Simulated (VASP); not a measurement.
# LaSi2Os2 (I4/mmm) in VASP: notebook

LaSi2Os2 is run at these levels: r2SCAN; tasks: single point.

Program: VASP 6.6.1. These are calculated values, not measurements. Logs are shortened: lines on timing, memory, paths and dates and some standing lists are left out, and cuts for length are marked.

## Step 1: The cell of the first run

The structure is tetragonal, space group I4/mmm (No. 139). Conventional cell: a = 4.187 Å, b = 4.187 Å, c = 10.031 Å, α = 90.00°, β = 90.00°, γ = 90.00°. Os (site symmetry -4m2) has 4 Si at 2.44 Å and 4 Os at 2.96 Å within 3.2 Å. Si (site symmetry 4mm) has 4 Os at 2.44 Å and 1 Si at 2.51 Å within 3.2 Å. Within 4.2 Å of La (site symmetry 4/mmm) lie 10 Si at 3.22 to 3.76 Å and 8 Os at 3.27 Å and 4 La at 4.19 Å.

## Step 2: Single point, r2SCAN

The input, POSCAR:

```
LaSi2Os2
1.0
    0.0000000000      4.1870320000      0.0000000000
    4.1870320000      0.0000000000      0.0000000000
    2.0935160000      2.0935160000     -5.0155150000
Os Si La
2 2 1
Direct
    0.7500000000      0.2500000000      0.5000000000
    0.2500000000      0.7500000000      0.5000000000
    0.3750000000      0.3750000000      0.2500000000
    0.6250000000      0.6250000000      0.7500000000
    0.0000000000      0.0000000000      0.0000000000
```

The input, INCAR.step1:

```
PREC = Accurate ; ENCUT = 520
ISMEAR = -1 ; SIGMA = 0.1384
LREAL = F ; LASPH = T
NELM = 60 ; NBANDS = 26
GGA = PE ; ALGO = Normal
EDIFF = 1E-4 ; LWAVE = T
LCHARG = F
```

The input, INCAR.step2:

```
PREC = Accurate ; ENCUT = 520
EDIFF = 1E-7 ; ISMEAR = -1
SIGMA = 0.1384 ; LREAL = F
LASPH = T ; NELM = 60
ALGO = Normal ; ISIF = 2
LWAVE = F ; LCHARG = F
METAGGA = R2SCAN ; LMIXTAU = T
NBANDS = 26 ; ISTART = 1
```

The input, KPOINTS:

```
regular mesh
0
Gamma
  5 5 5
```

Potentials or basis: VASP PAW PBE potentials, release 64 (Os, Si, La).

Started as:

```
$ cat potpaw_PBE.64/Os/POTCAR potpaw_PBE.64/Si/POTCAR potpaw_PBE.64/La/POTCAR > POTCAR
$ cp INCAR.step1 INCAR
$ mpirun -np 1 vasp_std > vasp.out
$ cp INCAR.step2 INCAR
$ mpirun -np 1 vasp_std > vasp.out
```

OUTCAR:

```text
PREC = Accurate
   ENCUT = 520
   EDIFF = 1E-7
   ISMEAR = -1
   LREAL = F
   LASPH = T
   NELM = 60
   ISIF = 2
   METAGGA = R2SCAN
   ISTART = 1

 ion  position               nearest neighbor table
   1  0.750  0.250  0.500-   3 2.44   3 2.44   4 2.44   4 2.44   2 2.96   2 2.96   2 2.96   2 2.96
                             5 3.27   5 3.27   5 3.27   5 3.27
   2  0.250  0.750  0.500-   3 2.44   3 2.44   4 2.44   4 2.44   1 2.96   1 2.96   1 2.96   1 2.96
                             5 3.27   5 3.27   5 3.27   5 3.27
   3  0.375  0.375  0.250-   1 2.44   2 2.44   2 2.44   1 2.44   4 2.51   5 3.22   5 3.22   5 3.22
                             5 3.22
   4  0.625  0.625  0.750-   2 2.44   1 2.44   1 2.44   2 2.44   3 2.51   5 3.22   5 3.22   5 3.22
                             5 3.22
   5  0.000  0.000  0.000-   4 3.22   4 3.22   4 3.22   3 3.22   4 3.22   3 3.22   3 3.22   3 3.22
                             2 3.27   1 3.27   2 3.27   1 3.27   1 3.27   2 3.27   2 3.27   1 3.27

  LATTYP: Found a body centered tetragonal cell.
 ALAT       =     4.1870320000
 C/A-ratio  =     2.3957376012

  Lattice vectors:

 A1 = (  -2.0935160000,   2.0935160000,   5.0155150000)
 A2 = (   2.0935160000,  -2.0935160000,   5.0155150000)
 A3 = (   2.0935160000,   2.0935160000,  -5.0155150000)

Analysis of symmetry for initial positions (statically):
=====================================================================
 Subroutine PRICEL returns:
 Original cell was already a primitive cell.

 Routine SETGRP: Setting up the symmetry group for a
 body centered tetragonal supercell.

 Subroutine GETGRP returns: Found 16 space group operations
 (whereof 16 operations were pure point group operations)
 out of a pool of 16 trial point group operations.

The static configuration has the point symmetry D_4h.

Analysis of symmetry for dynamics (positions and initial velocities):
=====================================================================
 Subroutine PRICEL returns:
 Original cell was already a primitive cell.

 Routine SETGRP: Setting up the symmetry group for a
 body centered tetragonal supercell.

 Subroutine GETGRP returns: Found 16 space group operations
 (whereof 16 operations were pure point group operations)
 out of a pool of 16 trial point group operations.

The dynamic configuration has the point symmetry D_4h.

 Subroutine INISYM returns: Found 16 space group operations
 (whereof 16 operations are pure point group operations),
 and found     1 'primitive' translations

----------------------------------------------------------------------------------------

                                     Primitive cell

  volume of cell :      87.9282

  direct lattice vectors                    reciprocal lattice vectors
     0.000000000  4.187032000  0.000000000     0.000000000  0.238832662  0.099690660
     4.187032000  0.000000000  0.000000000     0.238832662  0.000000000  0.099690660
     2.093516000  2.093516000 -5.015515000     0.000000000  0.000000000 -0.199381320

  length of vectors
     4.187032000  4.187032000  5.824174551     0.258803532  0.258803532  0.199381320

  position of ions in fractional coordinates (direct lattice)
     0.750000000  0.250000000  0.500000000
     0.250000000  0.750000000  0.500000000
     0.375000000  0.375000000  0.250000000
     0.625000000  0.625000000  0.750000000
     0.000000000  0.000000000  0.000000000

  ion indices of the primitive-cell ions
   primitive index   ion index
                 1           1
                 2           2
                 3           3
                 4           4
                 5           5

----------------------------------------------------------------------------------------

 KPOINTS: regular mesh

Automatic generation of k-mesh.
 Grid dimensions read from file:
 generate k-points for:    5    5    5

 Generating k-lattice:

  Cartesian coordinates                     Fractional coordinates (reciprocal lattice)
     0.000000000  0.047766532  0.019938132     0.200000000  0.000000000  0.000000000
     0.047766532  0.000000000  0.019938132     0.000000000  0.200000000  0.000000000
     0.000000000  0.000000000 -0.039876264     0.000000000  0.000000000  0.200000000

  Length of vectors
     0.051760706  0.051760706  0.039876264

  Shift w.r.t. Gamma in fractional coordinates (k-lattice)
     0.000000000  0.000000000  0.000000000

 Subroutine IBZKPT returns following result:
 ===========================================

 Found     18 irreducible k-points:

 Following reciprocal coordinates:
            Coordinates               Weight
  0.000000  0.000000  0.000000      1.000000
  0.200000  0.000000  0.000000      8.000000
  0.400000  0.000000  0.000000      8.000000
  0.200000  0.200000  0.000000      8.000000
  0.400000  0.200000  0.000000     16.000000
 -0.400000  0.200000 -0.000000     16.000000
[... 10 lines left out ...]
  0.000000  0.000000  0.400000      2.000000
 -0.200000  0.000000  0.400000      4.000000
   k-points           NKPTS =     18   k-points in BZ     NKDIM =     18   number of bands    NBANDS=     26
   number of dos      NEDOS =    301   number of ions     NIONS =      5
   total plane-waves  NPLWV =  49152
   dimension x,y,z NGX =    32 NGY =   32 NGZ =   48
   dimension x,y,z NGXF=    64 NGYF=   64 NGZF=   96
   ions per type =               2   2   1
   NGX,Y,Z   is equivalent  to a cutoff of  12.71, 12.71, 13.70 a.u.
   NGXF,Y,Z  is equivalent  to a cutoff of  25.41, 25.41, 27.40 a.u.
 SYSTEM =  unknown system
   PREC   = accura    normal or accurate (medium, high low for compatibility)
   ISTART =      1    job   : 0-new  1-cont  2-samecut
   ICHARG =      0    charge: 1-file 2-atom 10-const
   ISPIN  =      1    spin polarized calculation?
   LNONCOLLINEAR =      F non collinear calculations
   LSORBIT =      F    spin-orbit coupling
   LASPH  =      T    aspherical Exc in radial PAW
   ENCUT  =  520.0 eV  38.22 Ry    6.18 a.u.   7.79  7.79 10.83*2*pi/ulx,y,z
   NELM   =     60;   NELMIN=  2; NELMDL=  0     # of ELM steps
   EDIFF  = 0.1E-06   stopping-criterion for ELM
   LREAL  =      F    real-space projection
   EDIFFG = 0.1E-05   stopping-criterion for IOM
   NSW    =      0    number of steps for IOM
   IBRION =     -1    ionic relax: 0-MD 1-quasi-New 2-CG
   NFREE  =      0    steps in history (QN), initial steepest desc. (CG)
   ISIF   =      2    stress and relaxation
   ISYM   =      2    0-nonsym 1-usesym 2-fastsym
   POTIM  = 0.5000    time-step for ionic-motion
   TEBEG  =    0.0;   TEEND  =   0.0 temperature during run
   PSTRESS=    0.0 pullay stress
   NELECT =      35.0000    total number of electrons
   NUPDOWN=      -1.0000    fix difference up-down
   EMIN   =  10.00;   EMAX   =-10.00  energy-range for DOS
   EFERMI =   0.00;   METHOD = LEGACY
   ISMEAR =    -1;   SIGMA  =   0.14  broadening in eV -4-tet -1-fermi 0-gaus
   EFERMI_NEDOS =   21; number of points for ismear=-14 and -15
   IALGO  =     38    algorithm
   IMIX   =      4    mixing-type and parameters
     AMIX     =   0.40;   BMIX     =  1.00
     AMIX_MAG =   1.60;   BMIX_MAG =  1.00
  volume/ion in A,a.u.               =      17.59       118.67
  Fermi-wavevector in a.u.,A,eV,Ry     =   1.204263  2.275728 19.731853  1.450250
  Thomas-Fermi vector in A             =   2.339993
   LORBIT       =      0    0 simple, 1 ext, 2 COOP (PROOUT), +10 PAW based schemes
   METAGGA = R2SCAN    functional components
   LHFCALC =     F    Hartree Fock is set to
   AEXX    =    0.0000 exact exchange contribution
   IVDW    =     0    specifies the selected vdW correction
   LEPSILON=     F    determine dielectric tensor
   LRPA    =     F    only Hartree local field effects (RPA)
 non-spin polarized calculation
  energy-cutoff  :      520.00
  volume of cell :       87.93
 maximum number of plane-waves:      2378
   NGX = 15   NGY = 15   NGZ = 21

 number of electron      34.9999997 magnetization

 Free energy of the ion-electron system (eV)
  ---------------------------------------------------
  ext. energy  EPLUGINS =         0.00000000
  ---------------------------------------------------
  free energy    TOTEN  =      -157.07705975 eV

  energy without entropy =     -156.90245793  energy(sigma->0) =     -156.98975884

 E-fermi :   8.9993     XC(G=0): -12.5765

 val. band max:        8.9559599638   @ k =   0.0000   0.0000   0.2000
 cond. band min:       9.0164995324   @ k =  -0.2000   0.0000   0.4000
 fundamental gap:      0.0605395685
 Fermi energy:         8.9993314416

 k-point     1 :       0.0000    0.0000    0.0000
  band No.  band energies     occupation
      1     -24.1151      2.00000
      2      -7.4991      2.00000
      3      -7.4813      2.00000
      4      -7.4813      2.00000
      5      -2.2820      2.00000
      6       0.9836      2.00000
[... 18 lines left out ...]
     25      12.4743      0.00000
     26      12.5230      0.00000

 k-point     2 :       0.2000    0.0000    0.0000
  band No.  band energies     occupation
      1     -24.1062      2.00000
      2      -7.6643      2.00000
      3      -7.4997      2.00000
      4      -7.4589      2.00000
      5      -1.7306      2.00000
      6       0.9239      2.00000
[... 18 lines left out ...]
     25      12.4167      0.00000
     26      12.5046      0.00000

 k-point     3 :       0.4000    0.0000    0.0000
  band No.  band energies     occupation
      1     -24.0919      2.00000
      2      -7.9221      2.00000
      3      -7.4954      2.00000
      4      -7.4223      2.00000
      5      -0.6004      2.00000
      6       0.6113      2.00000
[... 398 lines left out ...]
 k-point    17 :       0.0000    0.0000    0.4000
  band No.  band energies     occupation
      1     -24.1104      2.00000
      2      -7.6717      2.00000
      3      -7.4650      2.00000
      4      -7.4650      2.00000
      5      -1.1955      2.00000
      6      -0.3633      2.00000
[... 18 lines left out ...]
     25      12.3591      0.00000
     26      12.3725      0.00000

 k-point    18 :      -0.2000    0.0000    0.4000
  band No.  band energies     occupation
      1     -24.1025      2.00000
      2      -7.6397      2.00000
      3      -7.6340      2.00000
      4      -7.4458      2.00000
      5      -0.5616      2.00000
      6      -0.4763      2.00000
[... 18 lines left out ...]
     25      12.3024      0.00000
     26      12.3309      0.00000

------------------------ aborting loop because EDIFF is reached ----------------------------------------

  FORCE on cell =-STRESS in cart. coord.  units (eV):
  Direction    XX          YY          ZZ          XY          YZ          ZX
  --------------------------------------------------------------------------------------
  -------------------------------------------------------------------------------------
  Total        0.0391422      0.0391422     -0.9540186      0.0000000     -0.0000000      0.0000000
  in kB        0.7132264      0.7132264    -17.3835846      0.0000000     -0.0000000      0.0000000
  external PRESSURE =      -5.3190439 kB  Pullay stress =       0.0000000 kB

 VOLUME and BASIS-vectors are now :
 -----------------------------------------------------------------------------
  energy-cutoff  :      520.00
  volume of cell :       87.93
      direct lattice vectors                 reciprocal lattice vectors
     0.000000000  4.187032000  0.000000000     0.000000000  0.238832662  0.099690660
     4.187032000  0.000000000  0.000000000     0.238832662  0.000000000  0.099690660
     2.093516000  2.093516000 -5.015515000     0.000000000  0.000000000 -0.199381320

 POSITION                                       TOTAL-FORCE (eV/Angst)
 -----------------------------------------------------------------------------------
      2.09352      4.18703     -2.50776         0.000000      0.000000      0.000000
      4.18703      2.09352     -2.50776         0.000000     -0.000000     -0.000000
      2.09352      2.09352     -1.25388         0.000000      0.000000     -1.520539
      4.18703      4.18703     -3.76164        -0.000000     -0.000000      1.520539
      0.00000      0.00000      0.00000        -0.000000      0.000000      0.000000
 -----------------------------------------------------------------------------------
    total drift:                                0.000000      0.000000      0.000000

  FREE ENERGIE OF THE ION-ELECTRON SYSTEM (eV)
  ---------------------------------------------------
  free  energy   TOTEN  =      -157.0770597452 eV

  energy  without entropy=     -156.9024579327  energy(sigma->0) =     -156.98975884
```

It took 13 min on 1 thread of AMD EPYC 9R45, shared host; peak memory 0.23 GiB.

What came out:

* Free energy: -157.0771 eV
* Pressure: -0.5 GPa
* Largest force: 1.521 eV/Å

Forces in eV/Å, atoms in the order of the input:
```
Os   0.000  0.000  0.000
Os   0.000  0.000  0.000
Si   0.000  0.000 -1.521
Si   0.000  0.000  1.521
La   0.000  0.000  0.000
```

Stress tensor (GPa, compression positive):
```
 0.07  0.00  0.00
 0.00  0.07  0.00
 0.00  0.00 -1.74
```

Levels at points of the mesh, in eV from the Fermi level:
```tsv
k point	band 15	band 16	band 17	band 18	band 19	band 20
(0.00, 0.00, 0.00)	-1.02	-0.51	-0.39	-0.39	0.47	2.05
```

Caveat: the PAW data sets were made with another functional, which shifts forces and pressure a little; spin-orbit coupling is left out, which moves the levels of the heavy elements.

## Step 3: Single point, r2SCAN, collinear spin, ferromagnetic start

POSCAR is that of step 2.

The input, INCAR.step1:

```
PREC     = Accurate       # precision mode
ENCUT    = 520            # plane-wave cutoff, eV
ISMEAR   = -1             # smearing method
SIGMA    = 0.1384         # smearing width, eV
LREAL    = F              # projectors in reciprocal space
LASPH    = T              # aspherical terms in the spheres
NELM     = 150            # most SCF steps
ISPIN    = 2              # spin polarisation
MAGMOM   = 0.2 0.2 0.2 0.2 0.2 # initial moments
LMAXMIX  = 6              # l up to which the mixer works
NBANDS   = 30             # bands
GGA      = PE             # functional
ALGO     = Normal         # electronic algorithm
EDIFF    = 1E-4           # SCF threshold, eV
LWAVE    = T              # write WAVECAR
LCHARG   = F              # write CHGCAR
```

The input, INCAR.step2:

```
PREC     = Accurate       # precision mode
ENCUT    = 520            # plane-wave cutoff, eV
EDIFF    = 1E-6           # SCF threshold, eV
ISMEAR   = -1             # smearing method
SIGMA    = 0.1384         # smearing width, eV
LREAL    = F              # projectors in reciprocal space
LASPH    = T              # aspherical terms in the spheres
NELM     = 150            # most SCF steps
ALGO     = Normal         # electronic algorithm
ISIF     = 2              # what is computed and relaxed
LWAVE    = F              # write WAVECAR
LCHARG   = F              # write CHGCAR
ISPIN    = 2              # spin polarisation
MAGMOM   = 0.2 0.2 0.2 0.2 0.2 # initial moments
LORBIT   = 11             # projections on sites
LMAXMIX  = 6              # l up to which the mixer works
METAGGA  = R2SCAN         # meta-GGA
LMIXTAU  = T            
NBANDS   = 30             # bands
ISTART   = 1
```

KPOINTS is that of step 2.

Potentials or basis: VASP PAW PBE potentials, release 64 (Os, Si, La).

Started as:

```
$ cat potpaw_PBE.64/Os/POTCAR potpaw_PBE.64/Si/POTCAR potpaw_PBE.64/La/POTCAR > POTCAR
$ cp INCAR.step1 INCAR
$ mpirun -np 1 vasp_std > vasp.out
$ cp INCAR.step2 INCAR
$ mpirun -np 1 vasp_std > vasp.out
```

Run time: 14 min. Hardware: 1 thread of AMD EPYC 9R45, shared host; peak memory 0.3 GiB.

It converged, with:

* Free energy: -157.0771 eV
* Pressure: -0.6 GPa
* Largest force: 1.520 eV/Å
* Net moment: 0.00 μB per cell
* Valence electrons inside the program's atomic spheres: Os 7.45; Si 1.68; La 8.57

Forces in eV/Å, atoms in the order of the input:
```
Os   0.000  0.000  0.000
Os   0.000  0.000  0.000
Si   0.000  0.000 -1.520
Si   0.000  0.000  1.520
La   0.000  0.000  0.000
```

Stress tensor (GPa, compression positive):
```
 0.05  0.00  0.00
 0.00  0.05  0.00
 0.00  0.00 -1.76
```

Levels at points of the mesh, in eV from the Fermi level:
Spin up:
```csv
k point,band 13,band 14,band 15,band 16,band 17,band 18,band 19,band 20,band 21,band 22
"(0.00, 0.00, 0.00)",-1.94,-1.55,-1.02,-0.51,-0.39,-0.39,0.47,2.06,2.06,2.48
```
Spin down:
```
           k point  band 15  band 16  band 17  band 18  band 19  band 20
(0.00, 0.00, 0.00)    -1.02    -0.51    -0.39    -0.39     0.47     2.06
```

Caveat: the PAW data sets were made with another functional, which shifts forces and pressure a little; spin-orbit coupling is left out, which moves the levels of the heavy elements.

(Continued in part 2 of 2.)
